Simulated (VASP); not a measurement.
# Ta3Ru (Cmmm) in VASP: further runs

Ta3Ru is run at these levels: PBEsol; tasks: single point.

Program: VASP 6.6.1. These are calculated values, not measurements. Logs are shortened: lines on timing, memory, paths and dates and some standing lists are left out, and cuts for length are marked.

**1. The cell of the first run**

Symmetry: Cmmm, No. 65, orthorhombic system. The conventional cell has a = 3.171 Å, b = 4.497 Å, c = 8.483 Å, α = 90.00°, β = 90.00°, γ = 90.00°. Ta (site symmetry mm2) has 4 Ru at 2.56 to 3.01 Å and 10 Ta at 2.74 to 3.17 Å within 3.4 Å. Within 3.6 Å of Ta (site symmetry mmm) lie 14 Ta at 2.74 to 3.17 Å. Within 3.4 Å of Ru (site symmetry mmm) lie 8 Ta at 2.56 to 3.01 Å and 6 Ru at 2.75 to 3.17 Å.

**2. Single point, PBEsol (strain -0.030 along x and y, -0.030 along z)**

Input file INCAR:

```
SYSTEM = Ta3Ru
ALGO = Fast ; EDIFF = 1E-6
ENCUT = 520 ; GGA = PS
ISIF = 2 ; ISMEAR = 0
LASPH = .TRUE. ; LCHARG = .FALSE.
LREAL = .FALSE. ; LWAVE = .FALSE.
NBANDS = 32 ; NELM = 80
PREC = Accurate ; SIGMA = 0.15
```

Input file KPOINTS:

```
k-points
0
G
  18 18 6
  0 0 0
```

Input file POSCAR:

```
Ta3Ru
1.0
    1.5855836254     -2.2485055406      0.0000000000
    1.5855836254      2.2485055406      0.0000000000
    0.0000000000      0.0000000000      8.4833991386
Ta Ru
3 1
Direct
    0.5000000000      0.5000000000      0.7635524487
    0.0000000000      0.0000000000      0.5000000000
    0.5000000000      0.5000000000      0.2364475513
    0.0000000000      0.0000000000      0.0000000000
```

Potentials or basis: VASP PAW PBE potentials, release 64 (Ta_pv, Ru_pv).

Launch:

```sh
cat potpaw_PBE.64/Ta_pv/POTCAR potpaw_PBE.64/Ru_pv/POTCAR > POTCAR
mpirun -np 1 vasp_std > vasp.out
```

OUTCAR:

```text
SYSTEM = Ta3Ru
   EDIFF = 1E-6
   ENCUT = 520
   GGA = PS
   ISIF = 2
   ISMEAR = 0
   LASPH = .TRUE.
   LREAL = .FALSE.
   NELM = 80
   PREC = Accurate

 ion  position               nearest neighbor table
   1  0.500  0.500  0.764-   4 2.56   4 2.56   2 2.74   2 2.74   4 3.01   4 3.01   2 3.17   2 3.17

   2  0.000  0.000  0.500-   1 2.74   3 2.74   1 2.74   3 2.74   1 3.17   3 3.17   1 3.17   3 3.17

   3  0.500  0.500  0.236-   4 2.56   4 2.56   2 2.74   2 2.74   4 3.01   4 3.01   2 3.17   2 3.17

   4  0.000  0.000  0.000-   1 2.56   3 2.56   1 2.56   3 2.56   1 3.01   3 3.01   1 3.01   3 3.01

  LATTYP: Found a base centered orthorhombic cell.
 ALAT       =     3.1711672508
 B/A-ratio  =     1.4180933157
 C/A-ratio  =     2.6751661037

  Lattice vectors:

 A1 = (   1.5855836254,  -2.2485055406,   0.0000000000)
 A2 = (   1.5855836254,   2.2485055406,   0.0000000000)
 A3 = (   0.0000000000,   0.0000000000,   8.4833991386)

Analysis of symmetry for initial positions (statically):
=====================================================================
 Subroutine PRICEL returns:
 Original cell was already a primitive cell.

 Routine SETGRP: Setting up the symmetry group for a
 base centered orthorhombic supercell.

 Subroutine GETGRP returns: Found  8 space group operations
 (whereof  8 operations were pure point group operations)
 out of a pool of  8 trial point group operations.

The static configuration has the point symmetry D_2h.

Analysis of symmetry for dynamics (positions and initial velocities):
=====================================================================
 Subroutine PRICEL returns:
 Original cell was already a primitive cell.

 Routine SETGRP: Setting up the symmetry group for a
 base centered orthorhombic supercell.

 Subroutine GETGRP returns: Found  8 space group operations
 (whereof  8 operations were pure point group operations)
 out of a pool of  8 trial point group operations.

The dynamic configuration has the point symmetry D_2h.

 Subroutine INISYM returns: Found  8 space group operations
 (whereof  8 operations are pure point group operations),
 and found     1 'primitive' translations

----------------------------------------------------------------------------------------

                                     Primitive cell

  volume of cell :      60.4899

  direct lattice vectors                    reciprocal lattice vectors
     1.585583625 -2.248505541  0.000000000     0.315341299 -0.222369921  0.000000000
     1.585583625  2.248505541  0.000000000     0.315341299  0.222369921  0.000000000
     0.000000000  0.000000000  8.483399139     0.000000000  0.000000000  0.117877278

  length of vectors
     2.751336511  2.751336511  8.483399139     0.385860748  0.385860748  0.117877278

  position of ions in fractional coordinates (direct lattice)
     0.500000000  0.500000000  0.763552449
     0.000000000  0.000000000  0.500000000
     0.500000000  0.500000000  0.236447551
     0.000000000  0.000000000  0.000000000

  ion indices of the primitive-cell ions
   primitive index   ion index
                 1           1
                 2           2
                 3           3
                 4           4

----------------------------------------------------------------------------------------

 KPOINTS: k-points

Automatic generation of k-mesh.
 Grid dimensions read from file:
 generate k-points for:   18   18    6

 Generating k-lattice:

  Cartesian coordinates                     Fractional coordinates (reciprocal lattice)
     0.017518961 -0.012353885  0.000000000     0.055555556  0.000000000  0.000000000
     0.017518961  0.012353885  0.000000000     0.000000000  0.055555556  0.000000000
     0.000000000  0.000000000  0.019646213     0.000000000  0.000000000  0.166666667

  Length of vectors
     0.021436708  0.021436708  0.019646213

  Shift w.r.t. Gamma in fractional coordinates (k-lattice)
     0.000000000  0.000000000  0.000000000

 Subroutine IBZKPT returns following result:
 ===========================================

 Found    364 irreducible k-points:

 Following reciprocal coordinates:
            Coordinates               Weight
  0.000000  0.000000  0.000000      1.000000
  0.055556  0.000000  0.000000      4.000000
  0.111111  0.000000  0.000000      4.000000
  0.166667 -0.000000  0.000000      4.000000
  0.222222  0.000000  0.000000      4.000000
  0.277778  0.000000  0.000000      4.000000
[... 16 lines left out ...]
 -0.277778  0.055556  0.000000      4.000000
 -0.222222  0.055556  0.000000      4.000000
 [... further k-points ...]
   k-points           NKPTS =    364   k-points in BZ     NKDIM =    364   number of bands    NBANDS=     32
   number of dos      NEDOS =    301   number of ions     NIONS =      4
   total plane-waves  NPLWV =  25600
   dimension x,y,z NGX =    20 NGY =   20 NGZ =   64
   dimension x,y,z NGXF=    40 NGYF=   40 NGZF=  128
   ions per type =               3   1
   NGX,Y,Z   is equivalent  to a cutoff of  12.08, 12.08, 12.54 a.u.
   NGXF,Y,Z  is equivalent  to a cutoff of  24.17, 24.17, 25.08 a.u.
 SYSTEM =  Ta3Ru
   PREC   = accura    normal or accurate (medium, high low for compatibility)
   ISTART =      0    job   : 0-new  1-cont  2-samecut
   ICHARG =      2    charge: 1-file 2-atom 10-const
   ISPIN  =      1    spin polarized calculation?
   LNONCOLLINEAR =      F non collinear calculations
   LSORBIT =      F    spin-orbit coupling
   LASPH  =      T    aspherical Exc in radial PAW
   ENCUT  =  520.0 eV  38.22 Ry    6.18 a.u.   5.12  5.12 15.77*2*pi/ulx,y,z
   NELM   =     80;   NELMIN=  2; NELMDL= -5     # of ELM steps
   EDIFF  = 0.1E-05   stopping-criterion for ELM
   LREAL  =      F    real-space projection
   EDIFFG = 0.1E-04   stopping-criterion for IOM
   NSW    =      0    number of steps for IOM
   IBRION =     -1    ionic relax: 0-MD 1-quasi-New 2-CG
   NFREE  =      0    steps in history (QN), initial steepest desc. (CG)
   ISIF   =      2    stress and relaxation
   ISYM   =      2    0-nonsym 1-usesym 2-fastsym
   POTIM  = 0.5000    time-step for ionic-motion
   TEBEG  =    0.0;   TEEND  =   0.0 temperature during run
   PSTRESS=    0.0 pullay stress
   NELECT =      47.0000    total number of electrons
   NUPDOWN=      -1.0000    fix difference up-down
   EMIN   =  10.00;   EMAX   =-10.00  energy-range for DOS
   EFERMI =   0.00;   METHOD = LEGACY
   ISMEAR =     0;   SIGMA  =   0.15  broadening in eV -4-tet -1-fermi 0-gaus
   EFERMI_NEDOS =   21; number of points for ismear=-14 and -15
   IALGO  =     68    algorithm
   IMIX   =      4    mixing-type and parameters
     AMIX     =   0.40;   BMIX     =  1.00
     AMIX_MAG =   1.60;   BMIX_MAG =  1.00
  volume/ion in A,a.u.               =      15.12       102.05
  Fermi-wavevector in a.u.,A,eV,Ry     =   1.505034  2.844103 30.818948  2.265129
  Thomas-Fermi vector in A             =   2.615936
   LORBIT       =      0    0 simple, 1 ext, 2 COOP (PROOUT), +10 PAW based schemes
   GGA     = PS    functional components
   LHFCALC =     F    Hartree Fock is set to
   AEXX    =    0.0000 exact exchange contribution
   IVDW    =     0    specifies the selected vdW correction
   LEPSILON=     F    determine dielectric tensor
   LRPA    =     F    only Hartree local field effects (RPA)
 non-spin polarized calculation
 RMM-DIIS sequential band-by-band and
 Gauss-broadening in eV      SIGMA  =   0.15
  energy-cutoff  :      520.00
  volume of cell :       60.49
 maximum number of plane-waves:      1660
   NGX = 11   NGY = 11   NGZ = 31

 number of electron      47.0000000 magnetization

 Free energy of the ion-electron system (eV)
  ---------------------------------------------------
  ext. energy  EPLUGINS =         0.00000000
  ---------------------------------------------------
  free energy    TOTEN  =       -47.77127384 eV

  energy without entropy =      -47.73021592  energy(sigma->0) =      -47.75074488

 E-fermi :   8.1748     XC(G=0): -13.6476

 val. band max:        8.1729372002   @ k =  -0.3333   0.0556   0.5000
 cond. band min:       8.1775103234   @ k =   0.1667   0.0556   0.3333
 fundamental gap:      0.0045731231
 Fermi energy:         8.1747867193

 k-point     1 :       0.0000    0.0000    0.0000
  band No.  band energies     occupation
      1     -34.8652      2.00000
      2     -34.5676      2.00000
      3     -34.3060      2.00000
      4     -26.1592      2.00000
      5     -25.7748      2.00000
      6     -25.1901      2.00000
[... 24 lines left out ...]
     31      12.1182      0.00000
     32      12.2931      0.00000

 k-point     2 :       0.0556    0.0000    0.0000
  band No.  band energies     occupation
      1     -34.8633      2.00000
      2     -34.5751      2.00000
      3     -34.3143      2.00000
      4     -26.1503      2.00000
      5     -25.7748      2.00000
      6     -25.2071      2.00000
[... 24 lines left out ...]
     31      11.9188      0.00000
     32      12.3302      0.00000

 k-point     3 :       0.1111    0.0000    0.0000
  band No.  band energies     occupation
      1     -34.8579      2.00000
      2     -34.5991      2.00000
      3     -34.3358      2.00000
      4     -26.1249      2.00000
      5     -25.7771      2.00000
      6     -25.2677      2.00000
[... 24 lines left out ...]
     31      11.9468      0.00000
     32      12.2922      0.00000

 k-point     4 :       0.1667   -0.0000    0.0000
  band No.  band energies     occupation
      1     -34.8497      2.00000
      2     -34.6417      2.00000
      3     -34.3624      2.00000
      4     -26.0880      2.00000
      5     -25.7890      2.00000
      6     -25.3884      2.00000
[... 654 lines left out ...]
     31      12.6400      0.00000
     32      13.0542      0.00000

 k-point    23 :      -0.2778    0.0556    0.0000
  band No.  band energies     occupation
      1     -34.8289      2.00000
      2     -34.7546      2.00000
      3     -34.4155      2.00000
      4     -26.0465      2.00000
      5     -25.8572      2.00000
      6     -25.7154      2.00000
[... 24 lines left out ...]
     31      12.5174      0.00000
     32      12.8822      0.00000

 k-point    24 :      -0.2222    0.0556    0.0000
  band No.  band energies     occupation
      1     -34.8394      2.00000
      2     -34.6841      2.00000
      3     -34.3985      2.00000
      4     -26.0577      2.00000
      5     -25.7889      2.00000
      6     -25.5293      2.00000
[... 24 lines left out ...]
     31      11.9163      0.00000
     32      12.3704      0.00000

 [... further k-points ...]

------------------------ aborting loop because EDIFF is reached ----------------------------------------

  FORCE on cell =-STRESS in cart. coord.  units (eV):
  Direction    XX          YY          ZZ          XY          YZ          ZX
  --------------------------------------------------------------------------------------
  -------------------------------------------------------------------------------------
  Total       10.0142935      9.2821263     10.7112763      0.0000000      0.0000000      0.0000000
  in kB      265.2454155    245.8527346    283.7061796      0.0000000      0.0000000      0.0000000
  external PRESSURE =     264.9347766 kB  Pullay stress =       0.0000000 kB

 VOLUME and BASIS-vectors are now :
 -----------------------------------------------------------------------------
  energy-cutoff  :      520.00
  volume of cell :       60.49
      direct lattice vectors                 reciprocal lattice vectors
     1.585583625 -2.248505541  0.000000000     0.315341299 -0.222369921  0.000000000
     1.585583625  2.248505541  0.000000000     0.315341299  0.222369921  0.000000000
     0.000000000  0.000000000  8.483399139     0.000000000  0.000000000  0.117877278

 POSITION                                       TOTAL-FORCE (eV/Angst)
 -----------------------------------------------------------------------------------
      1.58558      0.00000      6.47752         0.000000     -0.000000     -0.324110
      0.00000      0.00000      4.24170         0.000000     -0.000000      0.000000
      1.58558      0.00000      2.00588        -0.000000     -0.000000      0.324110
      0.00000      0.00000      0.00000         0.000000      0.000000      0.000000
 -----------------------------------------------------------------------------------
    total drift:                               -0.000000      0.000000     -0.000000

  FREE ENERGIE OF THE ION-ELECTRON SYSTEM (eV)
  ---------------------------------------------------
  free  energy   TOTEN  =       -47.7712738392 eV

  energy  without entropy=      -47.7302159241  energy(sigma->0) =      -47.75074488
```

It took 5.4 min on 1 thread of Intel Xeon 6975P-C (Granite Rapids), shared host; peak memory 0.63 GiB.

Results:

| Item | Value |
| --- | --- |
| Free energy | -47.7713 eV |
| Pressure | 26.5 GPa |
| Largest force | 0.324 eV/Å |

Forces in eV/Å, atoms in the order of the input:
```
Ta   0.000  0.000 -0.324
Ta   0.000  0.000  0.000
Ta   0.000  0.000  0.324
Ru   0.000  0.000  0.000
```

Levels at points of the mesh, in eV from the Fermi level:
| k point | band 20 | band 21 | band 22 | band 23 | band 24 | band 25 | band 26 | band 27 | band 28 | band 29 |
| --- | --- | --- | --- | --- | --- | --- | --- | --- | --- | --- |
| (0.00, 0.00, 0.00) | -1.55 | -1.27 | -1.08 | -0.51 | -0.19 | 0.25 | 1.00 | 2.16 | 2.66 | 3.17 |
| (0.50, 0.00, 0.00) | -1.99 | -1.49 | -1.25 | 0.01 | 0.10 | 1.73 | 1.98 | 3.41 | 3.54 | 4.04 |
| (0.50, 0.50, 0.00) | -2.92 | -0.14 | -0.12 | 0.60 | 1.36 | 1.52 | 1.89 | 3.81 | 4.51 | 5.69 |
| (0.00, 0.00, 0.50) | -1.58 | -0.66 | -0.51 | -0.37 | -0.05 | 0.26 | 1.13 | 1.19 | 1.22 | 3.42 |
| (0.50, 0.00, 0.50) | -1.95 | -0.63 | -0.50 | -0.13 | 0.50 | 0.58 | 0.88 | 3.80 | 3.84 | 3.94 |
| (0.50, 0.50, 0.50) | -1.47 | -0.61 | -0.45 | 0.69 | 1.36 | 2.69 | 3.33 | 3.43 | 4.10 | 4.82 |

Caveat: the cell differs from its parent crystal (strain -0.030 along x and y, -0.030 along z); the PAW data sets were made with another functional, which shifts forces and pressure a little; spin-orbit coupling is left out, which moves the levels of the heavy elements.

[end of part 1 of 2]
